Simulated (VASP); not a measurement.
# SrAsPt in VASP: further runs, part 2 of 2

VASP 6.6.1. The steps go on from the part before.

### Step 3. Single point, PBEsol

This run uses another cell than the first one, of 23.18 Å³/atom.

Input file INCAR:

```
  ALGO = Normal
  EDIFF = 1E-6
  ENCUT = 500
  GGA = PS
  GGA_COMPAT = False
  ISIF = 2
  ISMEAR = 1
  LASPH = True
  LCHARG = False
  LREAL = False
  LWAVE = False
  NBANDS = 34
  NELM = 120
  PREC = Accurate
  SIGMA = 0.1
```

Input file KPOINTS:

```
k-points
0
Gamma
  7 7 3
```

Input file POSCAR:

```
SrAsPt
1.0
    4.2200543244     -0.0045944390      0.0000000000
   -2.1140060582      3.6707894989      0.0000000000
    0.0000000000      0.0000000000      8.9837557226
Sr As Pt
2 2 2
Direct
    0.0000000000      0.0000000000      0.5000000000
    0.0000000000      0.0000000000      0.0000000000
    0.3336823803      0.6670097574      0.7500000000
    0.6663176197      0.3329902426      0.2500000000
    0.3339292082      0.6672618659      0.2500000000
    0.6660707918      0.3327381341      0.7500000000
```

Potentials or basis: VASP PAW PBE potentials, release 64 (Sr_sv, As, Pt).

Run with:

```bash
$ cat potpaw_PBE.64/Sr_sv/POTCAR potpaw_PBE.64/As/POTCAR potpaw_PBE.64/Pt/POTCAR > POTCAR
$ mpirun -np 1 vasp_std > vasp.out
```

OUTCAR:

```text
EDIFF = 1E-6
   ENCUT = 500
   GGA = PS
   ISIF = 2
   ISMEAR = 1
   LASPH = True
   LREAL = False
   NELM = 120
   PREC = Accurate

 ion  position               nearest neighbor table
   1  0.000  0.000  0.500-   6 3.31   5 3.31   3 3.31   4 3.31   5 3.32   6 3.32   3 3.32   4 3.32
                             3 3.32   4 3.32   5 3.32   6 3.32   2 4.49   2 4.49
   2  0.000  0.000  0.000-   6 3.31   5 3.31   3 3.31   4 3.31   5 3.32   6 3.32   3 3.32   4 3.32
                             3 3.32   4 3.32   5 3.32   6 3.32   1 4.49   1 4.49
   3  0.334  0.667  0.750-   6 2.44   6 2.44   6 2.44   2 3.31   1 3.31   1 3.32   2 3.32   2 3.32
                             1 3.32
   4  0.666  0.333  0.250-   5 2.44   5 2.44   5 2.44   1 3.31   2 3.31   1 3.32   2 3.32   1 3.32
                             2 3.32
   5  0.334  0.667  0.250-   4 2.44   4 2.44   4 2.44   2 3.31   1 3.31   1 3.32   2 3.32   2 3.32
                             1 3.32
   6  0.666  0.333  0.750-   3 2.44   3 2.44   3 2.44   1 3.31   2 3.31   1 3.32   2 3.32   1 3.32
                             2 3.32

  LATTYP: Found a simple monoclinic cell.
 ALAT       =     4.2200568254
 B/A-ratio  =     2.1288234008
 C/A-ratio  =     1.0018946161
 COS(beta)  =    -0.4971687838

  Lattice vectors:

 A1 = (   4.2200543244,  -0.0045944390,   0.0000000000)
 A2 = (   0.0000000000,   0.0000000000,   8.9837557226)
 A3 = (  -2.1060482662,  -3.6661950599,   0.0000000000)

Analysis of symmetry for initial positions (statically):
=====================================================================
 Subroutine PRICEL returns:
 Original cell was already a primitive cell.

 Routine SETGRP: Setting up the symmetry group for a
 simple monoclinic supercell.

 Subroutine GETGRP returns: Found  4 space group operations
 (whereof  2 operations were pure point group operations)
 out of a pool of  4 trial point group operations.

The static configuration has the point symmetry S_2 .
 The point group associated with its full space group is C_2h.

Analysis of symmetry for dynamics (positions and initial velocities):
=====================================================================
 Subroutine PRICEL returns:
 Original cell was already a primitive cell.

 Routine SETGRP: Setting up the symmetry group for a
 simple monoclinic supercell.

 Subroutine GETGRP returns: Found  4 space group operations
 (whereof  2 operations were pure point group operations)
 out of a pool of  4 trial point group operations.

The dynamic configuration has the point symmetry S_2 .
 The point group associated with its full space group is C_2h.

 Subroutine INISYM returns: Found  4 space group operations
 (whereof  2 operations are pure point group operations),
 and found     1 'primitive' translations

----------------------------------------------------------------------------------------

                                     Primitive cell

  volume of cell :     139.0795

  direct lattice vectors                    reciprocal lattice vectors
     4.220054324 -0.004594439  0.000000000     0.237112442  0.136552951  0.000000000
    -2.114006058  3.670789499  0.000000000     0.000296775  0.272591873  0.000000000
     0.000000000  0.000000000  8.983755723     0.000000000  0.000000000  0.111312020

  length of vectors
[... 50 lines left out ...]
  0.428571  0.000000  0.000000      2.000000
  0.000000  0.142857  0.000000      2.000000
  0.142857  0.142857  0.000000      2.000000
[... 16 lines left out ...]
 -0.428571  0.428571  0.000000      2.000000
 -0.285714  0.428571  0.000000      2.000000
 [... further k-points ...]
   k-points           NKPTS =     50   k-points in BZ     NKDIM =     50   number of bands    NBANDS=     34
   number of dos      NEDOS =    301   number of ions     NIONS =      6
   total plane-waves  NPLWV =  71680
   dimension x,y,z NGX =    32 NGY =   32 NGZ =   70
   dimension x,y,z NGXF=    64 NGYF=   64 NGZF=  140
   ions per type =               2   2   2
   NGX,Y,Z   is equivalent  to a cutoff of  12.61, 12.56, 12.95 a.u.
   NGXF,Y,Z  is equivalent  to a cutoff of  25.21, 25.12, 25.91 a.u.
 SYSTEM =  unknown system
   PREC   = accura    normal or accurate (medium, high low for compatibility)
   ISTART =      0    job   : 0-new  1-cont  2-samecut
   ICHARG =      2    charge: 1-file 2-atom 10-const
   ISPIN  =      1    spin polarized calculation?
   LNONCOLLINEAR =      F non collinear calculations
   LSORBIT =      F    spin-orbit coupling
   LASPH  =      T    aspherical Exc in radial PAW
   ENCUT  =  500.0 eV  36.75 Ry    6.06 a.u.   7.69  7.72 16.38*2*pi/ulx,y,z
   NELM   =    120;   NELMIN=  2; NELMDL= -5     # of ELM steps
   EDIFF  = 0.1E-05   stopping-criterion for ELM
   LREAL  =      F    real-space projection
   EDIFFG = 0.1E-04   stopping-criterion for IOM
   NSW    =      0    number of steps for IOM
   IBRION =     -1    ionic relax: 0-MD 1-quasi-New 2-CG
   NFREE  =      0    steps in history (QN), initial steepest desc. (CG)
   ISIF   =      2    stress and relaxation
   ISYM   =      2    0-nonsym 1-usesym 2-fastsym
   POTIM  = 0.5000    time-step for ionic-motion
   TEBEG  =    0.0;   TEEND  =   0.0 temperature during run
   PSTRESS=    0.0 pullay stress
   NELECT =      50.0000    total number of electrons
   NUPDOWN=      -1.0000    fix difference up-down
   EMIN   =  10.00;   EMAX   =-10.00  energy-range for DOS
   EFERMI =   0.00;   METHOD = LEGACY
   ISMEAR =     1;   SIGMA  =   0.10  broadening in eV -4-tet -1-fermi 0-gaus
   EFERMI_NEDOS =   21; number of points for ismear=-14 and -15
   IALGO  =     38    algorithm
   IMIX   =      4    mixing-type and parameters
     AMIX     =   0.40;   BMIX     =  1.00
     AMIX_MAG =   1.60;   BMIX_MAG =  1.00
  volume/ion in A,a.u.               =      23.18       156.43
  Fermi-wavevector in a.u.,A,eV,Ry     =   1.164065  2.199763 18.436530  1.355047
  Thomas-Fermi vector in A             =   2.300607
   LORBIT       =      0    0 simple, 1 ext, 2 COOP (PROOUT), +10 PAW based schemes
   GGA     = PS    functional components
   LHFCALC =     F    Hartree Fock is set to
   AEXX    =    0.0000 exact exchange contribution
   IVDW    =     0    specifies the selected vdW correction
   LEPSILON=     F    determine dielectric tensor
   LRPA    =     F    only Hartree local field effects (RPA)
 non-spin polarized calculation
 Methfessel and Paxton  Order N= 1 SIGMA  =   0.10
  energy-cutoff  :      500.00
  volume of cell :      139.08
 maximum number of plane-waves:      3561
   NGX = 15   NGY = 15   NGZ = 33

 number of electron      49.9999995 magnetization

 Free energy of the ion-electron system (eV)
  ---------------------------------------------------
  ext. energy  EPLUGINS =         0.00000000
  ---------------------------------------------------
  free energy    TOTEN  =       -33.79951355 eV

  energy without entropy =      -33.79890784  energy(sigma->0) =      -33.79931165

 E-fermi :   5.0278     XC(G=0): -10.3904

 val. band max:        5.0243849639   @ k =  -0.2857   0.2857   0.3333
 cond. band min:       5.0376731091   @ k =  -0.0000   0.2857   0.3333
 fundamental gap:      0.0132881452
 Fermi energy:         5.0277663475

 k-point     1 :       0.0000    0.0000    0.0000
  band No.  band energies     occupation
      1     -29.7219      2.00000
      2     -29.7178      2.00000
      3     -11.9934      2.00000
      4     -11.7901      2.00000
      5     -11.7355      2.00000
      6     -11.7346      2.00000
[... 877 lines left out ...]
     33      10.0615      0.00000
     34      10.7924      0.00000

 [... further k-points ...]

------------------------ aborting loop because EDIFF is reached ----------------------------------------

  FORCE on cell =-STRESS in cart. coord.  units (eV):
  Direction    XX          YY          ZZ          XY          YZ          ZX
  --------------------------------------------------------------------------------------
  -------------------------------------------------------------------------------------
  Total        0.4111055      0.2381798     -0.1422041      0.0466246      0.0000000      0.0000000
  in kB        4.7358809      2.7437994     -1.6381727      0.5371091      0.0000000      0.0000000
  external PRESSURE =       1.9471692 kB  Pullay stress =       0.0000000 kB

 VOLUME and BASIS-vectors are now :
 -----------------------------------------------------------------------------
  energy-cutoff  :      500.00
  volume of cell :      139.08
      direct lattice vectors                 reciprocal lattice vectors
     4.220054324 -0.004594439  0.000000000     0.237112442  0.136552951  0.000000000
    -2.114006058  3.670789499  0.000000000     0.000296775  0.272591873  0.000000000
     0.000000000  0.000000000  8.983755723     0.000000000  0.000000000  0.111312020

 POSITION                                       TOTAL-FORCE (eV/Angst)
 -----------------------------------------------------------------------------------
      0.00000      0.00000      4.49188        -0.000000      0.000000      0.000000
      0.00000      0.00000      0.00000        -0.000000      0.000000      0.000000
     -0.00190      2.44692      6.73782        -0.000843     -0.002279      0.000000
      2.10795      1.21928      2.24594         0.000843      0.002279      0.000000
     -0.00140      2.44784      2.24594        -0.000283     -0.001289      0.000000
      2.10744      1.21835      6.73782         0.000283      0.001289      0.000000
 -----------------------------------------------------------------------------------
    total drift:                               -0.000000      0.000000      0.000000

  FREE ENERGIE OF THE ION-ELECTRON SYSTEM (eV)
  ---------------------------------------------------
  free  energy   TOTEN  =       -33.7995135493 eV

  energy  without entropy=      -33.7989078399  energy(sigma->0) =      -33.79931165
```

It took 97 s on 1 thread of Intel Xeon 6975P-C (Granite Rapids), shared host; peak memory 0.39 GiB.

What came out:

* Free energy: -33.7995 eV
* Pressure: 0.2 GPa
* Band gap on the k mesh: zero (bands 25 and 26 overlap by 1.92 eV)

Forces on the atoms (eV/Å):
```
Sr   0.000  0.000  0.000
Sr   0.000  0.000  0.000
As  -0.001 -0.002  0.000
As   0.001  0.002  0.000
Pt   0.000 -0.001  0.000
Pt   0.000  0.001  0.000
```

Caveat: the PAW data sets were made with another functional, which shifts forces and pressure a little; spin-orbit coupling is left out, which moves the levels of the heavy elements.
